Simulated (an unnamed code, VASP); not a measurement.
# Cross-check of SrCuSe2 between VASP and the unnamed code, part 2 of 2

Wanted: the spread between two codes on one cell, functional and k mesh. The cell is invented: As first built, before any earlier steps moved the atoms (in the runner's words): it takes the BaCuS2 structure with some of its atoms replaced by other elements, volume scaled by an estimate. It may not be a known or stable phase. The cell is taken from a series of VASP runs on this material, whose earlier steps may have relaxed, scaled or displaced it; both programs get it as it stands.

VASP 6.6.1 and the unnamed code.

So far: The starting structure; VASP: relaxation of cell and atoms, RPBE with D3(BJ).

## (3) the unnamed code: relaxation of cell and atoms, RPBE with D3(BJ)

Level of this step: the unnamed code beside VASP: Kohn-Sham DFT, plane waves, RPBE with D3(BJ) (unnamed code).

The unnamed code runs on its default PAW (the set named soft_2) files.

The same cell, functional, mesh and smearing now go to the unnamed code, which takes its cutoff from its data sets.

Input file input.yaml:

```yaml
crystal:
  lattice:
    - [-1.9041335917, 1.9041335917, 5.1555134961]
    - [1.9041335917, -1.9041335917, 5.1555134961]
    - [1.9041335917, 1.9041335917, -5.1555134961]
  atoms:
    - { symbol: Sr, position: [0.0, 0.0, 0.0] }
    - { symbol: Se, position: [0.6324738489, 0.6324738489, 0.0] }
    - { symbol: Se, position: [0.3675261511, 0.3675261511, 0.0] }
    - { symbol: Cu, position: [0.75, 0.25, 0.5] }
hamiltonian:
  xc: rpbe
  pseudopotentials: { kind: paw }
  dispersion: d3bj
kpoints:
  mp_grid: { grid: [10, 10, 10] }
scf:
  occupations: { method: gaussian, width: 0.05 }
relax:
  f_tol: 0.01
  max_steps: 60
  cell: { stress_tol: 0.05 }
output:
  forces: true
  stress: true
  write_density: true
  write_potential: true
  elf: true
  volumetric_format: npy
```

Command:

```sh
$ dft run input.yaml --threads 4 --pin off --max-ram 9216MiB --backend cpu --events-out ev --progress --plain --runs-dir out
```

Numbers of over 12 decimals in the logs are rounded to 6 here.

The log of the run:

```text
Engine: dft, aarch64-unknown-linux-gnu
Pseudopotentials: kind: paw
Pseudopotential: Sr, paw, valence charge 10, recommended cutoff 420 eV (normal), Sr.paw
Pseudopotential: Se, paw, valence charge 16, recommended cutoff 420 eV (normal), Se.paw
Pseudopotential: Cu, paw, valence charge 19, recommended cutoff 420 eV (normal), Cu.paw
Functional definition: RPBE
  parameter kappa = 0.804
  parameter beta = 0.066725
  exchange = rpbe_x(kappa = kappa, mu = beta*pi^2/3)
  correlation = pbe_c(beta = beta)
Crystal: 4 atoms, lattice volume = 74.770 Å³
Basis set: ecut = 420 eV, 1477 PW (Γ), exchange–correlation on 80×80×80 points (8 copies of the dense FFT grid, shifted against one another)
Bands: 37, of which v1, the nominal top of the filled ones, is band 31 counted from 1 (30 counted from 0)
Symmetry: 8 space group operations
Space group: I-4m2 (ITA 119), of the structure as read, at distance tolerance 4.2e-5 Å
k-points: 102 of 1000 (time reversal used)
Non-local potential: Sr, projectors of the file, l = 0: 3, l = 1: 2, l = 2: 2
Non-local potential: Se, projectors of the file, l = 0: 2, l = 1: 2, l = 2: 3, l = 3: 1
Non-local potential: Cu, projectors of the file, l = 0: 3, l = 1: 2, l = 2: 3, l = 3: 1
PAW form: soft (Blöchl's): semilocal exchange-correlation on the pseudo side does not see the compensation charge
PAW frozen core: Sr, regenerated for the run's functional, and the local potential with it (the file was generated under x = pbe(κ = 0.804, μ = 0.219515), c = pbe(β = 0.066725))
PAW frozen core: Se, regenerated for the run's functional, and the local potential with it (the file was generated under x = pbe(κ = 0.804, μ = 0.219515), c = pbe(β = 0.066725))
PAW frozen core: Cu, regenerated for the run's functional, and the local potential with it (the file was generated under x = pbe(κ = 0.804, μ = 0.219515), c = pbe(β = 0.066725))
PAW one-centre angular grid: Sr, 110 points (default); XC on 64 Gauss nodes
PAW one-centre angular grid: Se, 590 points (default); XC on 64 Gauss nodes
PAW one-centre angular grid: Cu, 590 points (default); XC on 64 Gauss nodes
Initial density: superposition of atomic densities (neutral atoms: chi_scale 0, normalization atom), corrected by the library's trained network
Initial wavefunctions: pseudopotential atomic-orbital guess
Functional: x = rpbe, c = pbe(β = 0.066725)
SCF iter   1: F=—  HF=-21143.734874 eV  |F-HF|=—  |Δ(HF+E_count)|=         —  Δρ=2.85e-3  dr2=3.04e-3  ethr=1.77e-3  ⟨swp⟩=8.0  Hψ=17444  notcnv=0  defer=6
preconditioner: auto → Kerker (q_TF=auto, 2.637 Å⁻¹)  [metal: Δε(μ)=0.034 eV  Ē_g=11.937 eV  σ=0.050 eV  W_gap=0.34  n_scr=32 (ndim 8)  ℏωp=23.9 eV  f_vac=0.007  D(μ)=2.14/eV (n_scr^D=10)]
SCF iter   2: F=—  HF=-21143.739907 eV  |F-HF|=—  |Δ(HF+E_count)|=   5.03e-3  Δρ=2.74e-3  dr2=3.96e-3  ethr=4.99e-6  ⟨swp⟩=3.0  Hψ=8588  notcnv=0  defer=25
SCF iter   3: F=—  HF=-21143.740191 eV  |F-HF|=—  |Δ(HF+E_count)|=   2.83e-4  Δρ=2.12e-3  dr2=1.65e-3  ethr=4.99e-6  ⟨swp⟩=2.0  Hψ=6906  notcnv=0  defer=25
SCF iter   4: F=—  HF=-21143.739897 eV  |F-HF|=—  |Δ(HF+E_count)|=   2.93e-4  Δρ=6.77e-4  dr2=3.21e-4  ethr=2.70e-6  ⟨swp⟩=2.0  Hψ=6738  notcnv=0  defer=25
SCF iter   5: F=—  HF=-21143.739901 eV  |F-HF|=—  |Δ(HF+E_count)|=   3.85e-6  Δρ=2.12e-4  dr2=2.73e-5  ethr=5.26e-7  ⟨swp⟩=2.0  Hψ=4297  notcnv=0  defer=25
SCF iter   6: F=—  HF=-21143.739908 eV  |F-HF|=—  |Δ(HF+E_count)|=   7.10e-6  Δρ=1.43e-4  dr2=1.00e-5  ethr=4.48e-8  ⟨swp⟩=2.0  Hψ=5166  notcnv=0  defer=25
SCF iter   7: F=—  HF=-21143.739910 eV  |F-HF|=—  |Δ(HF+E_count)|=   1.76e-6  Δρ=2.59e-5  dr2=7.80e-7  ethr=1.64e-8  ⟨swp⟩=2.1  Hψ=6082  notcnv=0  defer=25
SCF iter   8: F=—  HF=-21143.739911 eV  |F-HF|=—  |Δ(HF+E_count)|=   5.09e-7  Δρ=2.35e-5  dr2=3.84e-7  ethr=1.28e-9  ⟨swp⟩=2.0  Hψ=4651  notcnv=0  defer=25
SCF iter   9: F=—  HF=-21143.739911 eV  |F-HF|=—  |Δ(HF+E_count)|=   1.53e-7  Δρ=9.27e-6  dr2=1.20e-7  ethr=6.29e-10  ⟨swp⟩=2.0  Hψ=5054  notcnv=0  defer=25
SCF iter  10: F=-21143.739911 eV  HF=-21143.739911 eV  |F-HF|=9.54e-9  |Δ(HF+E_count)|=   1.46e-8  Δρ=2.69e-6  dr2=1.27e-8  ethr=1.64e-10  ⟨swp⟩=9.0  Hψ=24589  notcnv=0
SCF 1 converged in 10 iterations: F = -21143.739911 eV  dr2 = 1.27e-8
  greatest PAW one-centre occupation: 1.000 electrons in one spin orbital (limit 2), on the Cu atom at site 3 (counted from 0), in its partial waves of l = 0
relax step   1: F+E_penalty+E_count = -21143.73991073 eV  Δ(F+E_penalty+E_count) = +0.000e0 eV  max|allowed force component| = 1.837e-2 eV/Å  Δτ_max = 0.0000 Å  P = -0.595 GPa  Ω = 74.770 Å³  (10 SCF iters, dr2 threshold 1.00e-7 eV, accepted)
[...]
relax step   2: F+E_penalty+E_count = -21143.74055240 eV  Δ(F+E_penalty+E_count) = -6.417e-4 eV  max|allowed force component| = 6.690e-2 eV/Å  Δτ_max = 0.0028 Å  P = +0.097 GPa  Ω = 74.271 Å³  energy of the carried Pulay correction = +9.470e-5 eV  (7 SCF iters, dr2 threshold 4.00e-7 eV, accepted)
[...]
relax step   3: F+E_penalty+E_count = -21143.74082498 eV  Δ(F+E_penalty+E_count) = -2.726e-4 eV  max|allowed force component| = 1.101e-2 eV/Å  Δτ_max = 0.0034 Å  P = -0.017 GPa  Ω = 74.353 Å³  energy of the carried Pulay correction = +7.910e-5 eV  (5 SCF iters, dr2 threshold 2.80e-7 eV, accepted)
[...]
relax step   4: F+E_penalty+E_count = -21143.74085232 eV  Δ(F+E_penalty+E_count) = -2.733e-5 eV  max|allowed force component| = 3.899e-4 eV/Å  Δτ_max = 0.0009 Å  P = -0.004 GPa  Ω = 74.341 Å³  energy of the carried Pulay correction = +8.135e-5 eV  (6 SCF iters, dr2 threshold 8.71e-9 eV, accepted)
[...]
relax step   5: F+E_penalty+E_count = -21143.74076895 eV  Δ(F+E_penalty+E_count) = +8.337e-5 eV  max|allowed force component| = 3.886e-4 eV/Å  Δτ_max = 0.0000 Å  P = -0.002 GPa  Ω = 74.341 Å³  stress off target by 3.82e-2 GPa  SCF on the basis re-selected at this cell (its energy is not comparable with the rows above)  (7 SCF iters)
basis re-selected at this cell: Δ(F+E_penalty+E_count) = +8.337e-5 eV, ΔP = +0.001 GPa vs the last step (what re-selecting the basis moved, of the pressure what is left beyond the Pulay correction that the steps carried, after the strain that the cell walked since its last selection, with what the two solves' SCF thresholds leave and, on support functions, any second-order correction that the steps lacked; it is no m [...]
SCF converged after 7 iterations
Free energy (F): -21143.740769 eV
Harris-Foulkes:  -21143.740769 eV  (|F-HF|=3.64e-12)
Internal energy: -21143.738026 eV  (E = F + TS)
E sigma→0 (E₀):  -21143.739397 eV
Entropy (-TS):   -0.002743 eV (-0.686 meV/atom)
Fermi energy:    13.099087 eV
--- Per-component energies (eV) ---
  E_band       = -1101.590465
  E_kinetic    = 797.861498
  E_local      = -10540.658970  (includes V_loc(G=0)·N_el)
  E_nonlocal   = -603.837722
  E_hartree    = 4888.167366
  E_xc         = -479.731460
  E_vxc        = -484.288617  (∫ρ·V_xc dr)
  E_paw        = -8201.450219  (= ΣΔE_a)
  E_vpaw       = -47.000605  (= ΣTr[D̂ρ^β])
  E_aug_tail   = -0.000909  (compensation charges beyond the density's cutoff)
  E_ewald      = -6993.509411
  E_disp       = -9.919860  (pairwise vdW)
  E_core_change = -0.658339  (= ΣΔE_core)
  E_smearing   = -0.002743  (= −TS)
  E_closure    = 0.000000  (closes the sum)
  Σ components = -21143.740769   (vs F -21143.740769, Δ=0.00e0)
--- Forces (eV/Å), atoms counted from 1 ---
  atom   1  Sr     0.00000000     0.00000000     0.00000000
  atom   2  Se     0.00000000     0.00000000    -0.00038860
  atom   3  Se    -0.00000000     0.00000000     0.00038860
  atom   4  Cu     0.00000000     0.00000000     0.00000000
  max |Σ_I F_I| component: 6.94e-17 eV/Å
--- Stress (GPa, compression-positive) ---
        0.015345       0.000000      -0.000000
        0.000000       0.015345       0.000000
       -0.000000       0.000000      -0.038154
  P = ⅓ Tr σ = -0.0025 GPa (-0.025 kbar)
--- Band table (eV; the first three rows and the last of 102) ---
  k-point 0: bands = [... 27 lower, 10.5294, 12.6174, 12.6174, 13.8515, 14.9145, 16.3543, 17.8913, 18.3363, ... 2 higher]
  k-point 1: bands = [... 27 lower, 10.5663, 12.0441, 12.0593, 14.7053, 14.8078, 16.9228, 18.4447, 18.5454, ... 2 higher]
  k-point 2: bands = [... 27 lower, 10.5034, 11.4103, 11.4178, 14.4931, 16.3528, 16.9850, 17.7203, 18.8975, ... 2 higher]
  k-point 101: bands = [... 27 lower, 11.4659, 11.4871, 13.2303, 13.2303, 14.1123, 15.1221, 18.3506, 18.6171, ... 2 higher]
--- Relaxed structure (4 steps of the walk, 4 accepted, 1 SCFs on fresh bases) ---
  F+E_penalty+E_count = -21143.74076895 eV   max|allowed force component| = 3.886e-4 eV/Å   (the final SCF, on the basis selected at the relaxed cell)
  cell:  # Å, volume = 74.3414 Å³
    - [-1.901585, 1.901585, 5.139716]
    - [1.901585, -1.901585, 5.139716]
    - [1.901585, 1.901585, -5.139716]
  atoms:
    - { symbol: Sr, position: [0, 0, 0] }
    - { symbol: Se, position: [0.632625, 0.632625, 0] }
    - { symbol: Se, position: [0.367375, 0.367375, 0] }
    - { symbol: Cu, position: [0.75, 0.25, 0.5] }
```

Run time: 47 s. Hardware: 4 threads of Arm Neoverse V2, shared host; peak memory 0.56 GiB.

## (4) Differences

Known differences besides the potentials themselves: both relaxations stop at a tolerance, which leaves soft axes loose, and VASP keeps its plane-wave basis; the data sets hold 61 valence electrons in the unnamed code (default PAW (the set named soft_2) files) and 33 in VASP; the cutoff is 420 eV in the unnamed code and 400 eV in VASP; the unnamed code makes its cores anew for this functional, VASP keeps those of its PBE data sets; VASP leaves aspherical gradient terms in its spheres out (LASPH is not set), the unnamed code keeps them; the unnamed code adds a Pulay correction to the stress that steers its cell, VASP none. Total energies have different zeros and are not compared.

Both answers:

| quantity | unnamed code | VASP | difference |
| --- | --- | --- | --- |
| volume (Å³) | 74.34 | 74.56 | -0.30 % |
| edge a after relaxation, in the typed setting (Å) | 5.801 | 5.798 | +0.05 % |

The walks stopped with 0.00 GPa left in the unnamed code and 0.07 GPa in VASP; each walk ends within a tolerance, so the volume difference is uncertain by about these residues over the bulk modulus, most in soft cells.

## (5) Summary of results

```
difference in volume (relaxation of cell and atoms, RPBE with D3(BJ)) : -0.30 %
```

The difference in volume is -0.30 % (relaxation of cell and atoms, RPBE with D3(BJ)), within the 1.2 % picked in this series as the mark of a large difference, as far as the stopping tolerances let one tell. Such differences can come from data sets, numerical settings and the points named under the comparisons, not from the functional's error against experiment.

[Lines on the potential files, build, host, timing and source positions are cut from VASP's logs without a mark.]

[Logs are printed without paths, hosts, clocks, repeated set-up lines and the standing remarks that a program may print on its own settings, such as how far it seeks lower states.]

[Hosts, paths, dates, database ids (printed as entryN), source tags and the programs' standing remarks are cut or masked in the printed files.]
